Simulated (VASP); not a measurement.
# TaTc (Pm-3m) in VASP: further runs

TaTc is run at these levels: LDA; tasks: single point.

All numbers are computed with VASP 6.6.1; they aren't measurements. Logs are shortened: lines on timing, memory, paths and dates and some standing lists are left out, and cuts for length are marked.

## (1) The cell of the first run

It takes space group Pm-3m (No. 221, cubic). The conventional cell has a = 3.118 Å, b = 3.118 Å, c = 3.118 Å, α = 90.00°, β = 90.00°, γ = 90.00°. Ta (site symmetry m-3m) has 8 Tc at 2.70 Å and 6 Ta at 3.12 Å within 3.6 Å. Within 3.6 Å of Tc (site symmetry m-3m) lie 8 Ta at 2.70 Å and 6 Tc at 3.12 Å.

## (2) Single point, LDA

File INCAR:

```
SYSTEM = TaTc
ALGO = Normal
EDIFF = 1E-6
ENCUT = 500
GGA = CA
GGA_COMPAT = .False.
ISIF = 2
ISMEAR = 1
LASPH = .True.
LCHARG = .False.
LREAL = .False.
LWAVE = .False.
NBANDS = 19
NELM = 120
PREC = Accurate
SIGMA = 0.1
```

File KPOINTS:

```
k-points
0
Gamma
  7 7 7
  0 0 0
```

File POSCAR:

```
TaTc
1.0
    3.1182268999      0.0000000000      0.0000000000
    0.0000000000      3.1182268999      0.0000000000
    0.0000000000      0.0000000000      3.1182268999
Ta Tc
1 1
Direct
    0.0000000000      0.0000000000      0.0000000000
    0.5000000000      0.5000000000      0.5000000000
```

Potentials or basis: VASP PAW LDA potentials, release 64 (Ta_pv, Tc_pv).

Launch:

```
$ cat potpaw_LDA.64/Ta_pv/POTCAR potpaw_LDA.64/Tc_pv/POTCAR > POTCAR
$ mpirun -np 1 vasp_std > vasp.out
```

OUTCAR:

```text
SYSTEM = TaTc
   EDIFF = 1E-6
   ENCUT = 500
   GGA = CA
   ISIF = 2
   ISMEAR = 1
   LASPH = .True.
   LREAL = .False.
   NELM = 120
   PREC = Accurate

 ion  position               nearest neighbor table
   1  0.000  0.000  0.000-   2 2.70   2 2.70   2 2.70   2 2.70   2 2.70   2 2.70   2 2.70   2 2.70

   2  0.500  0.500  0.500-   1 2.70   1 2.70   1 2.70   1 2.70   1 2.70   1 2.70   1 2.70   1 2.70

  LATTYP: Found a simple cubic cell.
 ALAT       =     3.1182268999

  Lattice vectors:

 A1 = (   3.1182268999,   0.0000000000,   0.0000000000)
 A2 = (   0.0000000000,   3.1182268999,   0.0000000000)
 A3 = (   0.0000000000,   0.0000000000,   3.1182268999)

Analysis of symmetry for initial positions (statically):
=====================================================================
 Subroutine PRICEL returns:
 Original cell was already a primitive cell.

 Routine SETGRP: Setting up the symmetry group for a
 simple cubic supercell.

 Subroutine GETGRP returns: Found 48 space group operations
 (whereof 48 operations were pure point group operations)
 out of a pool of 48 trial point group operations.

The static configuration has the point symmetry O_h .

Analysis of symmetry for dynamics (positions and initial velocities):
=====================================================================
 Subroutine PRICEL returns:
 Original cell was already a primitive cell.

 Routine SETGRP: Setting up the symmetry group for a
 simple cubic supercell.

 Subroutine GETGRP returns: Found 48 space group operations
 (whereof 48 operations were pure point group operations)
 out of a pool of 48 trial point group operations.

The dynamic configuration has the point symmetry O_h .

 Subroutine INISYM returns: Found 48 space group operations
 (whereof 48 operations are pure point group operations),
 and found     1 'primitive' translations

----------------------------------------------------------------------------------------

                                     Primitive cell

  volume of cell :      30.3196

  direct lattice vectors                    reciprocal lattice vectors
     3.118226900  0.000000000  0.000000000     0.320695072  0.000000000  0.000000000
     0.000000000  3.118226900  0.000000000     0.000000000  0.320695072  0.000000000
     0.000000000  0.000000000  3.118226900     0.000000000  0.000000000  0.320695072

  length of vectors
     3.118226900  3.118226900  3.118226900     0.320695072  0.320695072  0.320695072

  position of ions in fractional coordinates (direct lattice)
     0.000000000  0.000000000  0.000000000
     0.500000000  0.500000000  0.500000000

  ion indices of the primitive-cell ions
   primitive index   ion index
                 1           1
                 2           2

----------------------------------------------------------------------------------------

 KPOINTS: k-points

Automatic generation of k-mesh.
 Grid dimensions read from file:
 generate k-points for:    7    7    7

 Generating k-lattice:

  Cartesian coordinates                     Fractional coordinates (reciprocal lattice)
     0.045813582  0.000000000  0.000000000     0.142857143  0.000000000  0.000000000
     0.000000000  0.045813582  0.000000000     0.000000000  0.142857143  0.000000000
     0.000000000  0.000000000  0.045813582     0.000000000  0.000000000  0.142857143

  Length of vectors
     0.045813582  0.045813582  0.045813582

  Shift w.r.t. Gamma in fractional coordinates (k-lattice)
     0.000000000  0.000000000  0.000000000

 Subroutine IBZKPT returns following result:
 ===========================================

 Found     20 irreducible k-points:

 Following reciprocal coordinates:
            Coordinates               Weight
  0.000000  0.000000  0.000000      1.000000
  0.142857  0.000000  0.000000      6.000000
  0.285714  0.000000  0.000000      6.000000
  0.428571  0.000000  0.000000      6.000000
  0.142857  0.142857  0.000000     12.000000
  0.285714  0.142857  0.000000     24.000000
[... 12 lines left out ...]
  0.428571  0.428571  0.285714     24.000000
  0.428571  0.428571  0.428571      8.000000
   k-points           NKPTS =     20   k-points in BZ     NKDIM =     20   number of bands    NBANDS=     19
   number of dos      NEDOS =    301   number of ions     NIONS =      2
   total plane-waves  NPLWV =  13824
   dimension x,y,z NGX =    24 NGY =   24 NGZ =   24
   dimension x,y,z NGXF=    48 NGYF=   48 NGZF=   48
   ions per type =               1   1
   NGX,Y,Z   is equivalent  to a cutoff of  12.80, 12.80, 12.80 a.u.
   NGXF,Y,Z  is equivalent  to a cutoff of  25.59, 25.59, 25.59 a.u.
 SYSTEM =  TaTc
   PREC   = accura    normal or accurate (medium, high low for compatibility)
   ISTART =      0    job   : 0-new  1-cont  2-samecut
   ICHARG =      2    charge: 1-file 2-atom 10-const
   ISPIN  =      1    spin polarized calculation?
   LNONCOLLINEAR =      F non collinear calculations
   LSORBIT =      F    spin-orbit coupling
   LASPH  =      T    aspherical Exc in radial PAW
   ENCUT  =  500.0 eV  36.75 Ry    6.06 a.u.   5.69  5.69  5.69*2*pi/ulx,y,z
   NELM   =    120;   NELMIN=  2; NELMDL= -5     # of ELM steps
   EDIFF  = 0.1E-05   stopping-criterion for ELM
   LREAL  =      F    real-space projection
   EDIFFG = 0.1E-04   stopping-criterion for IOM
   NSW    =      0    number of steps for IOM
   IBRION =     -1    ionic relax: 0-MD 1-quasi-New 2-CG
   NFREE  =      0    steps in history (QN), initial steepest desc. (CG)
   ISIF   =      2    stress and relaxation
   ISYM   =      2    0-nonsym 1-usesym 2-fastsym
   POTIM  = 0.5000    time-step for ionic-motion
   TEBEG  =    0.0;   TEEND  =   0.0 temperature during run
   PSTRESS=    0.0 pullay stress
   NELECT =      24.0000    total number of electrons
   NUPDOWN=      -1.0000    fix difference up-down
   EMIN   =  10.00;   EMAX   =-10.00  energy-range for DOS
   EFERMI =   0.00;   METHOD = LEGACY
   ISMEAR =     1;   SIGMA  =   0.10  broadening in eV -4-tet -1-fermi 0-gaus
   EFERMI_NEDOS =   21; number of points for ismear=-14 and -15
   IALGO  =     38    algorithm
   IMIX   =      4    mixing-type and parameters
     AMIX     =   0.40;   BMIX     =  1.00
     AMIX_MAG =   1.60;   BMIX_MAG =  1.00
  volume/ion in A,a.u.               =      15.16       102.30
  Fermi-wavevector in a.u.,A,eV,Ry     =   1.514389  2.861781 31.203260  2.293375
  Thomas-Fermi vector in A             =   2.624053
   LORBIT       =      0    0 simple, 1 ext, 2 COOP (PROOUT), +10 PAW based schemes
   GGA     = CA    functional components
   LHFCALC =     F    Hartree Fock is set to
   AEXX    =    0.0000 exact exchange contribution
   IVDW    =     0    specifies the selected vdW correction
   LEPSILON=     F    determine dielectric tensor
   LRPA    =     F    only Hartree local field effects (RPA)
 non-spin polarized calculation
 Methfessel and Paxton  Order N= 1 SIGMA  =   0.10
  energy-cutoff  :      500.00
  volume of cell :       30.32
 maximum number of plane-waves:       780
 NGX is ok and might be reduce to    24
   NGX = 11   NGY = 11   NGZ = 11

 number of electron      23.9999998 magnetization

 Free energy of the ion-electron system (eV)
  ---------------------------------------------------
  ext. energy  EPLUGINS =         0.00000000
  ---------------------------------------------------
  free energy    TOTEN  =       -25.44351400 eV

  energy without entropy =      -25.44098205  energy(sigma->0) =      -25.44267002

 E-fermi :   9.8494     XC(G=0): -13.7035

 val. band max:        9.8381803122   @ k =   0.4286   0.4286   0.1429
 cond. band min:       9.9073710715   @ k =   0.4286   0.4286   0.0000
 fundamental gap:      0.0691907593
 Fermi energy:         9.8493670279

 k-point     1 :       0.0000    0.0000    0.0000
  band No.  band energies     occupation
      1     -28.7146      2.00000
      2     -28.7146      2.00000
      3     -28.7146      2.00000
      4     -24.1755      2.00000
      5     -24.1755      2.00000
      6     -24.1755      2.00000
[... 11 lines left out ...]
     18      19.1459      0.00000
     19      19.1459      0.00000

 k-point     2 :       0.1429    0.0000    0.0000
  band No.  band energies     occupation
      1     -28.7447      2.00000
      2     -28.7030      2.00000
      3     -28.7030      2.00000
      4     -24.2645      2.00000
      5     -24.1836      2.00000
      6     -24.1836      2.00000
[... 11 lines left out ...]
     18      17.8735      0.00000
     19      21.1079      0.00000

 k-point     3 :       0.2857    0.0000    0.0000
  band No.  band energies     occupation
      1     -28.8114      2.00000
      2     -28.6768      2.00000
      3     -28.6768      2.00000
      4     -24.4604      2.00000
      5     -24.2022      2.00000
      6     -24.2022      2.00000
[... 11 lines left out ...]
     18      15.8155      0.00000
     19      22.6577      0.00000

 k-point     4 :       0.4286    0.0000    0.0000
  band No.  band energies     occupation
      1     -28.8638      2.00000
      2     -28.6555      2.00000
      3     -28.6555      2.00000
      4     -24.6137      2.00000
      5     -24.2173      2.00000
      6     -24.2173      2.00000
[... 11 lines left out ...]
     18      15.1078      0.00000
     19      22.6573      0.00000

 k-point     5 :       0.1429    0.1429    0.0000
  band No.  band energies     occupation
      1     -28.7583      2.00000
      2     -28.7177      2.00000
      3     -28.6928      2.00000
      4     -24.2991      2.00000
      5     -24.2289      2.00000
      6     -24.1888      2.00000
[... 11 lines left out ...]
     18      18.8934      0.00000
     19      20.3336      0.00000
[... 246 lines left out ...]
      2     -28.8013      2.00000
      3     -28.8013      2.00000
      4     -24.3961      2.00000
      5     -24.3961      2.00000
      6     -24.3873      2.00000
[... 11 lines left out ...]
     18      20.2611      0.00000
     19      21.7865      0.00000

 k-point    18 :       0.4286    0.2857    0.2857
  band No.  band energies     occupation
      1     -28.8834      2.00000
      2     -28.8109      2.00000
      3     -28.7694      2.00000
      4     -24.4973      2.00000
      5     -24.4266      2.00000
      6     -24.3589      2.00000
[... 11 lines left out ...]
     18      19.0181      0.00000
     19      20.8342      0.00000

 k-point    19 :       0.4286    0.4286    0.2857
  band No.  band energies     occupation
      1     -28.8727      2.00000
      2     -28.8707      2.00000
      3     -28.7629      2.00000
      4     -24.5026      2.00000
      5     -24.4989      2.00000
      6     -24.4055      2.00000
[... 11 lines left out ...]
     18      19.4826      0.00000
     19      19.9718      0.00000

 k-point    20 :       0.4286    0.4286    0.4286
  band No.  band energies     occupation
      1     -28.8444      2.00000
      2     -28.8322      2.00000
      3     -28.8322      2.00000
      4     -24.5399      2.00000
      5     -24.5399      2.00000
      6     -24.5195      2.00000
[... 11 lines left out ...]
     18      19.4500      0.00000
     19      20.6941      0.00000

------------------------ aborting loop because EDIFF is reached ----------------------------------------

  FORCE on cell =-STRESS in cart. coord.  units (eV):
  Direction    XX          YY          ZZ          XY          YZ          ZX
  --------------------------------------------------------------------------------------
  -------------------------------------------------------------------------------------
  Total        0.8843351      0.8843351      0.8843351     -0.0000000      0.0000000     -0.0000000
  in kB       46.7309178     46.7309178     46.7309178     -0.0000000      0.0000000     -0.0000000
  external PRESSURE =      46.7309178 kB  Pullay stress =       0.0000000 kB

 VOLUME and BASIS-vectors are now :
 -----------------------------------------------------------------------------
  energy-cutoff  :      500.00
  volume of cell :       30.32
      direct lattice vectors                 reciprocal lattice vectors
     3.118226900  0.000000000  0.000000000     0.320695072  0.000000000  0.000000000
     0.000000000  3.118226900  0.000000000     0.000000000  0.320695072  0.000000000
     0.000000000  0.000000000  3.118226900     0.000000000  0.000000000  0.320695072

 POSITION                                       TOTAL-FORCE (eV/Angst)
 -----------------------------------------------------------------------------------
      0.00000      0.00000      0.00000         0.000000      0.000000      0.000000
      1.55911      1.55911      1.55911         0.000000      0.000000      0.000000
 -----------------------------------------------------------------------------------
    total drift:                                0.000000      0.000000     -0.000000

  FREE ENERGIE OF THE ION-ELECTRON SYSTEM (eV)
  ---------------------------------------------------
  free  energy   TOTEN  =       -25.4435139999 eV

  energy  without entropy=      -25.4409820453  energy(sigma->0) =      -25.44267002
```

Wall time 12 s (1 thread of AMD EPYC 7R43 (Zen 3), shared host); peak memory 0.1 GiB.

What came out:

| Item | Value |
| --- | --- |
| Free energy | -25.4435 eV |
| Pressure | 4.7 GPa |
| Band gap on the k mesh | zero (band 12 reaches 10.52 eV, above the bottom of band 13 at 9.77 eV) |

Caveat: spin-orbit coupling is left out, which moves the levels of the heavy elements.

## (3) Single point, LDA

This run uses another cell than the first one, of 15.64 Å³/atom, 1.032 times its volume.

File INCAR:

```
ALGO = Normal
EDIFF = 1E-6
ENCUT = 500
GGA_COMPAT = False
ISIF = 2
ISMEAR = 1
LASPH = True
LCHARG = False
LREAL = False
LWAVE = False
NBANDS = 19
NELM = 120
PREC = Accurate
SIGMA = 0.1
```

File KPOINTS:

```
k-points
0
Gamma
  7 7 7
```

File POSCAR:

```
TaTc
1.0
    3.1507107679      0.0000000000      0.0000000000
    0.0000000000      3.1507107679      0.0000000000
    0.0000000000      0.0000000000      3.1507107679
Ta Tc
1 1
Direct
    0.0000000000      0.0000000000      0.0000000000
    0.5000000000      0.5000000000      0.5000000000
```

Potentials or basis: VASP PAW LDA potentials, release 64 (Ta_pv, Tc_pv).

Launch:

```
$ cat potpaw_LDA.64/Ta_pv/POTCAR potpaw_LDA.64/Tc_pv/POTCAR > POTCAR
$ mpirun -np 1 vasp_std > vasp.out
```

Wall time 15 s (1 thread of AMD EPYC 7R43 (Zen 3), shared host); peak memory 0.09 GiB.

Results (log left out):

* Free energy: -25.4466 eV
* Pressure: -3.8 GPa
* Band gap on the k mesh: zero (band 12 reaches 10.02 eV, above the bottom of band 13 at 9.38 eV)

Levels at points of the mesh, in eV from the Fermi level:
| k point | band 8 | band 9 | band 10 | band 11 | band 12 | band 13 | band 14 | band 15 | band 16 | band 17 |
| --- | --- | --- | --- | --- | --- | --- | --- | --- | --- | --- |
| (0.00, 0.00, 0.00) | -5.43 | -5.43 | -1.28 | -1.28 | -1.28 | 2.11 | 2.11 | 5.20 | 5.20 | 5.20 |

Caveat: spin-orbit coupling is left out, which moves the levels of the heavy elements.

## (4) Single point, LDA

This run uses another cell than the first one, of 16.12 Å³/atom, 1.063 times its volume.

File INCAR:

```
SYSTEM = TaTc
ALGO = Normal
EDIFF = 1E-6
ENCUT = 500
GGA_COMPAT = .False.
ISIF = 2
ISMEAR = 1
LASPH = .True.
LCHARG = .False.
LREAL = .False.
LWAVE = .False.
NBANDS = 19
NELM = 120
PREC = Accurate
SIGMA = 0.1
```

File KPOINTS:

```
k-points
0
Gamma
  7 7 7
  0 0 0
```

File POSCAR:

```
TaTc
1.0
    3.1825382834      0.0000000000      0.0000000000
    0.0000000000      3.1825382834      0.0000000000
    0.0000000000      0.0000000000      3.1825382834
Ta Tc
1 1
Direct
    0.0000000000      0.0000000000      0.0000000000
    0.5000000000      0.5000000000      0.5000000000
```

Launch:

```
$ cat potpaw_LDA.64/Ta_pv/POTCAR potpaw_LDA.64/Tc_pv/POTCAR > POTCAR
$ mpirun -np 1 vasp_std > vasp.out
```

Wall time 11 s (1 thread of AMD EPYC 7R43 (Zen 3), shared host); peak memory 0.1 GiB.

Results (log left out):

```yaml
Free_energy: -25.4018 eV
Pressure: -11.4 GPa
Band_gap_on_the_k_mesh: zero (band 12 reaches 9.56 eV, above the bottom of band 13 at 9.01 eV)
```

Levels at points of the mesh, in eV from the Fermi level:
```tsv
k point	band 9	band 10	band 11	band 12	band 13	band 14	band 15	band 16
(0.00, 0.00, 0.00)	-5.19	-1.22	-1.22	-1.22	2.05	2.05	5.00	5.00
```

Caveat: spin-orbit coupling is left out, which moves the levels of the heavy elements.

## (5) Single point, LDA

This run uses another cell than the first one, of 16.60 Å³/atom, 1.095 times its volume.

File INCAR:

```
SYSTEM = TaTc
PREC = Accurate
ENCUT = 500
EDIFF = 1E-6
ISMEAR = 1
SIGMA = 0.1
LREAL = .False.
LASPH = .True.
NELM = 120
ALGO = Normal
ISIF = 2
LWAVE = .False.
LCHARG = .False.
NBANDS = 19
GGA_COMPAT = .False.
```

File KPOINTS:

```
Automatic mesh
0
Gamma
  7 7 7
  0 0 0
```

File POSCAR:

```
TaTc
1.0
    3.2137416289      0.0000000000      0.0000000000
    0.0000000000      3.2137416289      0.0000000000
    0.0000000000      0.0000000000      3.2137416289
Ta Tc
1 1
Direct
    0.0000000000      0.0000000000      0.0000000000
    0.5000000000      0.5000000000      0.5000000000
```

Launch:

```
$ cat potpaw_LDA.64/Ta_pv/POTCAR potpaw_LDA.64/Tc_pv/POTCAR > POTCAR
$ mpirun -np 1 vasp_std > vasp.out
```

It took 12 s on 1 thread of AMD EPYC 7R43 (Zen 3), shared host; peak memory 0.09 GiB.

Results (log left out):

| Property | Result |
| --- | --- |
| Free energy | -25.3147 eV |
| Pressure | -18.0 GPa |
| Band gap on the k mesh | zero (band 12 reaches 9.13 eV, above the bottom of band 13 at 8.65 eV) |

Levels at points of the mesh, in eV from the Fermi level:
```tsv
k point	band 10	band 11	band 12	band 13	band 14	band 15
(0.00, 0.00, 0.00)	-1.18	-1.18	-1.18	1.98	1.98	4.80
```

Caveat: spin-orbit coupling is left out, which moves the levels of the heavy elements.

## (6) Single point, LDA

This run uses another cell than the first one, of 17.07 Å³/atom, 1.126 times its volume.

File INCAR:

```
ALGO = Normal
EDIFF = 1E-6
ENCUT = 500
GGA_COMPAT = F
ISIF = 2
ISMEAR = 1
LASPH = T
LCHARG = F
LREAL = F
LWAVE = F
NBANDS = 19
NELM = 120
PREC = Accurate
SIGMA = 0.1
```

File KPOINTS:

```
k-points
0
Gamma
  7 7 7
```

File POSCAR:

```
TaTc
1.0
    3.2443505343      0.0000000000      0.0000000000
    0.0000000000      3.2443505343      0.0000000000
    0.0000000000      0.0000000000      3.2443505343
Ta Tc
1 1
Direct
    0.0000000000      0.0000000000      0.0000000000
    0.5000000000      0.5000000000      0.5000000000
```

Potentials or basis: VASP PAW LDA potentials, release 64 (Ta_pv, Tc_pv).

Launch:

```
$ cat potpaw_LDA.64/Ta_pv/POTCAR potpaw_LDA.64/Tc_pv/POTCAR > POTCAR
$ mpirun -np 1 vasp_std > vasp.out
```

Run time: 13 s. Hardware: 1 thread of AMD EPYC 7R43 (Zen 3), shared host; peak memory 0.1 GiB.

It converged, with:

```
Free energy            : -25.1910 eV
Pressure               : -23.6 GPa
Band gap on the k mesh : zero (band 12 reaches 8.73 eV, above the bottom of band 13 at 8.31 eV)
```

Levels at points of the mesh, in eV from the Fermi level:
| k point | band 10 | band 11 | band 12 | band 13 | band 14 | band 15 |
| --- | --- | --- | --- | --- | --- | --- |
| (0.00, 0.00, 0.00) | -1.14 | -1.14 | -1.14 | 1.91 | 1.91 | 4.61 |

Caveat: spin-orbit coupling is left out, which moves the levels of the heavy elements.

## (7) Overview

```csv
cell,gap on the mesh (eV),pressure (GPa)
"a = 3.118 Å, 2 atoms",none,4.7
"a = 3.151 Å, 2 atoms",none,-3.8
"a = 3.183 Å, 2 atoms",none,-11.4
"a = 3.214 Å, 2 atoms",none,-18.0
"a = 3.244 Å, 2 atoms",none,-23.6
```

Alike in all rows: task single point; level LDA; potentials or basis VASP PAW LDA potentials, release 64 (Ta_pv, Tc_pv); no spin polarisation; k mesh 7 × 7 × 7; cutoff (eV) 500; smearing methfessel-paxton 0.1 eV.

Caveats: spin-orbit coupling is left out, which moves the levels of the heavy elements.

Absolute energies hang on the potentials; compare differences alone.
